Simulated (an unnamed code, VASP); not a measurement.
# LaB6: VASP beside the unnamed code

Aim: how closely do two programs agree when they are given the same cell, functional and k mesh?

Program: the unnamed code. Level of theory: plane waves, with VASP 6.6.1 beside it; single point at PBE. Results are calculated unless marked as measured.

### 1. Starting point

It takes space group Pm-3m (No. 221, cubic). Conventional cell: a = 4.154 Å, b = 4.154 Å, c = 4.154 Å, α = 90.00°, β = 90.00°, γ = 90.00°. Nearest to La lie 24 B at 3.05 Å. Nearest to B lie 6 B at 1.66 to 2.49 Å and 4 La at 3.05 Å. Farther neighbours are not listed.

### 2. The unnamed code: single point, PBE

The unnamed code runs on its default PAW (the set named soft_2) files.

With cell and atoms fixed, the geometry can't cause a difference; cores, projectors, grids and the points listed under the comparison can.

The input, input.yaml:

```yaml
crystal:
  lattice:
    - [-4.1540906477, 4.1540906477, 4.1540906477]
    - [4.1540906477, -4.1540906477, 4.1540906477]
    - [4.1540906477, 4.1540906477, -4.1540906477]
  atoms:
    - { symbol: La, position: [0.0, 0.0, 0.0] }
    - { symbol: La, position: [0.5, 0.5, 0.0] }
    - { symbol: La, position: [0.5, 0.0, 0.5] }
    - { symbol: La, position: [0.0, 0.5, 0.5] }
    - { symbol: B, position: [0.6501086223, 0.6501086223, 0.5] }
    - { symbol: B, position: [0.1501086223, 0.1501086223, 0.5] }
    - { symbol: B, position: [0.1501086223, 0.6501086223, 0.0] }
    - { symbol: B, position: [0.6501086223, 0.1501086223, 0.0] }
    - { symbol: B, position: [0.3498913777, 0.3498913777, 0.5] }
    - { symbol: B, position: [0.8498913777, 0.8498913777, 0.5] }
    - { symbol: B, position: [0.8498913777, 0.3498913777, 0.0] }
    - { symbol: B, position: [0.3498913777, 0.8498913777, 0.0] }
    - { symbol: B, position: [0.6501086223, 0.5, 0.6501086223] }
    - { symbol: B, position: [0.1501086223, 0.0, 0.6501086223] }
    - { symbol: B, position: [0.1501086223, 0.5, 0.1501086223] }
    - { symbol: B, position: [0.6501086223, 0.0, 0.1501086223] }
    - { symbol: B, position: [0.5, 0.6501086223, 0.6501086223] }
    - { symbol: B, position: [0.0, 0.1501086223, 0.6501086223] }
    - { symbol: B, position: [0.0, 0.6501086223, 0.1501086223] }
    - { symbol: B, position: [0.5, 0.1501086223, 0.1501086223] }
    - { symbol: B, position: [0.3498913777, 0.5, 0.3498913777] }
    - { symbol: B, position: [0.8498913777, 0.0, 0.3498913777] }
    - { symbol: B, position: [0.8498913777, 0.5, 0.8498913777] }
    - { symbol: B, position: [0.3498913777, 0.0, 0.8498913777] }
    - { symbol: B, position: [0.5, 0.3498913777, 0.3498913777] }
    - { symbol: B, position: [0.0, 0.8498913777, 0.3498913777] }
    - { symbol: B, position: [0.0, 0.3498913777, 0.8498913777] }
    - { symbol: B, position: [0.5, 0.8498913777, 0.8498913777] }
hamiltonian:
  xc: pbe
  pseudopotentials: { kind: paw }
kpoints:
  mp_grid: { grid: [4, 4, 4] }
scf:
  occupations: { method: methfessel_paxton, width: 0.2 }
  n_extra_bands: 11
output:
  forces: true
  stress: true
  eigenvalues: true
  write_density: true
  write_potential: true
  elf: true
  volumetric_format: npy
```

On the command line:

```sh
$ dft run input.yaml --threads 8 --pin off --max-ram 18432MiB --backend cpu --events-out ev --progress --plain --runs-dir out
```

Numbers of over 12 decimals in the logs are rounded to 6 here.

The program printed:

```text
scf.n_extra_bands = 11 over 58 filled bands (N_el = 116.0): the run solves 69 bands
Engine: dft, aarch64-unknown-linux-gnu
Pseudopotentials: kind: paw
Pseudopotential: La, paw, valence charge 11, recommended cutoff 420 eV (normal), La.paw
Pseudopotential: B, paw, valence charge 3, recommended cutoff 420 eV (normal), B.paw
Functional definition: PBE
  parameter kappa = 0.804
  parameter beta = 0.066725
  exchange = pbe_x(kappa = kappa, mu = beta*pi^2/3)
  correlation = pbe_c(beta = beta)
Crystal: 28 atoms, lattice volume = 286.740 Å³
Basis set: ecut = 420 eV, 5481 PW (Γ), exchange–correlation on 100×100×100 points (8 copies of the dense FFT grid, shifted against one another)
Bands: 69, of which v1, the nominal top of the filled ones, is band 58 counted from 1 (57 counted from 0)
Symmetry: 192 space group operations
Space group: Pm-3m (ITA 221), of the structure as read, at distance tolerance 6.6e-5 Å
k-points: 8 of 64
Non-local potential: La, projectors of the file, l = 0: 3, l = 1: 2, l = 2: 2, l = 3: 3
Non-local potential: B, projectors of the file, l = 0: 2, l = 1: 2, l = 2: 1
PAW form: soft (Blöchl's): semilocal exchange-correlation on the pseudo side does not see the compensation charge
PAW one-centre angular grid: La, 590 points (default); XC on 64 Gauss nodes
PAW one-centre angular grid: B, 110 points (default); XC on 64 Gauss nodes
Initial density: superposition of atomic densities (neutral atoms: chi_scale 0, normalization atom), corrected by the library's trained network
Initial wavefunctions: pseudopotential atomic-orbital guess
Functional: x = pbe(κ = 0.804, μ = 0.219515), c = pbe(β = 0.066725)
SCF iter   1: F=—  HF=-28757.880897 eV  |F-HF|=—  |Δ(HF+E_count)|=         —  Δρ=3.61e-3  dr2=3.66e-2  ethr=1.77e-3  ⟨swp⟩=5.2  Hψ=2619  notcnv=0
preconditioner: auto → Resta (q_TF=auto, 2.346 Å⁻¹)  ε∞=6.1  [insulator: Δε(μ)=0.136 eV  Ē_g=10.123 eV  σ=0.200 eV  W_gap=0.53  n_scr=54 (ndim 8)  ℏωp=22.8 eV  f_vac=0.000  D(μ)=7.46/eV (n_scr^D=54)  ε∞_Penn≈6.1]
SCF iter   2: F=—  HF=-28757.870605 eV  |F-HF|=—  |Δ(HF+E_count)|=   1.03e-2  S|Δr|=    0.00e0  Δρ=1.42e-3  dr2=4.69e-3  ethr=3.16e-5  ⟨swp⟩=2.5  Hψ=1180  notcnv=0  defer=18
SCF iter   3: F=—  HF=-28757.869851 eV  |F-HF|=—  |Δ(HF+E_count)|=   7.54e-4  S|Δr|=    0.00e0  Δρ=4.13e-4  dr2=4.50e-4  ethr=4.04e-6  ⟨swp⟩=2.1  Hψ=991  notcnv=0  defer=18
SCF iter   4: F=—  HF=-28757.869874 eV  |F-HF|=—  |Δ(HF+E_count)|=   2.30e-5  S|Δr|=    0.00e0  Δρ=5.97e-5  dr2=1.01e-5  ethr=3.88e-7  ⟨swp⟩=2.5  Hψ=911  notcnv=0  defer=18
SCF iter   5: F=—  HF=-28757.869740 eV  |F-HF|=—  |Δ(HF+E_count)|=   1.34e-4  S|Δr|=    0.00e0  Δρ=1.04e-5  dr2=3.72e-7  ethr=8.69e-9  ⟨swp⟩=2.4  Hψ=1015  notcnv=0  defer=18
SCF iter   6: F=-28757.869741 eV  HF=-28757.869741 eV  |F-HF|=3.24e-8  |Δ(HF+E_count)|=   1.89e-7  S|Δr|=    0.00e0  Δρ=3.15e-6  dr2=4.68e-8  ethr=8.62e-11  ⟨swp⟩=21.8  Hψ=4364  notcnv=0
SCF 1 converged in 6 iterations: F = -28757.869741 eV  dr2 = 4.68e-8
  greatest PAW one-centre occupation: 0.970 electrons in one spin orbital (limit 2), on the La atom at site 3 (counted from 0), in its partial waves of l = 0
SCF converged after 6 iterations
Stability not checked: this state was not tested for a lower state beside it, because cold or Methfessel-Paxton smearing, or corrected tetrahedra, fill the levels in a way that the test cannot read (fill_not_monotonic; see scf.lower_state_search)
Free energy (F): -28757.869741 eV
Harris-Foulkes:  -28757.869741 eV  (|F-HF|=3.24e-8)
Internal energy: -28757.846905 eV  (E = F + TS)
E sigma→0 (E₀):  -28757.864032 eV
Entropy (-TS):   -0.022836 eV (-0.816 meV/atom)
Fermi energy:    12.039831 eV
--- Per-component energies (eV) ---
  E_band       = 194.135400
  E_kinetic    = 1970.180284
  E_local      = -1548.576877  (includes V_loc(G=0)·N_el)
  E_nonlocal   = 664.430166
  E_hartree    = 477.971881
  E_xc         = -1340.543548
  E_vxc        = -1521.472191  (∫ρ·V_xc dr)
  E_paw        = -23559.246559  (= ΣΔE_a)
  E_vpaw       = -326.371930  (= ΣTr[D̂ρ^β])
  E_aug_tail   = -0.000067  (compensation charges beyond the density's cutoff)
  E_ewald      = -5422.062185
  E_smearing   = -0.022836  (= −TS)
  E_closure    = -0.000000  (closes the sum)
  Σ components = -28757.869741   (vs F -28757.869741, Δ=0.00e0)
--- Forces (eV/Å), atoms counted from 1 ---
  atom   1  La     0.00000000    -0.00000000    -0.00000000
  atom   2  La     0.00000000    -0.00000000     0.00000000
  atom   3  La     0.00000000    -0.00000000     0.00000000
  atom   4  La     0.00000000    -0.00000000     0.00000000
  atom   5  B     -0.00000000    -0.00000000    -0.02273261
  atom   6  B      0.00000000    -0.00000000    -0.02273261
  atom   7  B     -0.00000000    -0.00000000    -0.02273261
  atom   8  B      0.00000000    -0.00000000    -0.02273261
  atom   9  B     -0.00000000     0.00000000     0.02273261
  atom  10  B     -0.00000000     0.00000000     0.02273261
  atom  11  B     -0.00000000     0.00000000     0.02273261
  atom  12  B     -0.00000000     0.00000000     0.02273261
  atom  13  B     -0.00000000    -0.02273261     0.00000000
  atom  14  B     -0.00000000    -0.02273261     0.00000000
  atom  15  B     -0.00000000    -0.02273261     0.00000000
  atom  16  B     -0.00000000    -0.02273261     0.00000000
  atom  17  B     -0.02273261     0.00000000    -0.00000000
  atom  18  B     -0.02273261     0.00000000    -0.00000000
  atom  19  B     -0.02273261     0.00000000    -0.00000000
  atom  20  B     -0.02273261     0.00000000     0.00000000
  atom  21  B      0.00000000     0.02273261    -0.00000000
  atom  22  B      0.00000000     0.02273261    -0.00000000
  atom  23  B      0.00000000     0.02273261    -0.00000000
  atom  24  B      0.00000000     0.02273261    -0.00000000
  atom  25  B      0.02273261    -0.00000000     0.00000000
  atom  26  B      0.02273261    -0.00000000     0.00000000
  atom  27  B      0.02273261    -0.00000000     0.00000000
  atom  28  B      0.02273261    -0.00000000     0.00000000
  max |Σ_I F_I| component: 7.86e-17 eV/Å
--- Stress (GPa, compression-positive) ---
        0.173451       0.000000       0.000000
       -0.000000       0.173451       0.000000
        0.000000       0.000000       0.173451
  P = ⅓ Tr σ = 0.1735 GPa (1.735 kbar)
--- Band table (eV; the first three rows and the last of 8) ---
  k-point 0: bands = [... 54 lower, 10.2758, 10.2758, 12.3363, 12.3363, 12.3363, 13.1402, 13.1402, 13.1402, ... 7 higher]
  k-point 1: bands = [... 54 lower, 9.5376, 10.3017, 12.1138, 12.2228, 12.6209, 12.6525, 12.7625, 12.7625, ... 7 higher]
  k-point 2: bands = [... 54 lower, 9.7076, 9.7076, 12.0788, 12.0788, 12.2316, 12.2316, 12.5566, 12.5566, ... 7 higher]
  k-point 7: bands = [... 54 lower, 9.7384, 9.7384, 10.6540, 10.6540, 10.6540, 13.5641, 13.5641, 13.5641, ... 7 higher]
```

Wall time 6.2 s (8 threads of Arm Neoverse N1, shared host); peak memory 1.4 GiB; 41 s of CPU time.

The column dr2 measures how far the density is from self-consistency, as an energy; F and HF (Harris–Foulkes) agree once it is small.

The run ends at a pressure of 0.17 GPa, with forces up to 0.023 eV/Å.

(Continued in part 2 of 2.)

[Lines on the potential files, build, host, timing and source positions are cut from VASP's logs without a mark.]

[Logs are printed without paths, hosts, clocks, repeated set-up lines and the standing remarks that a program may print on its own settings, such as how far it seeks lower states.]

[Hosts, paths, dates, database ids (printed as entryN), source tags and the programs' standing remarks are cut or masked in the printed files.]
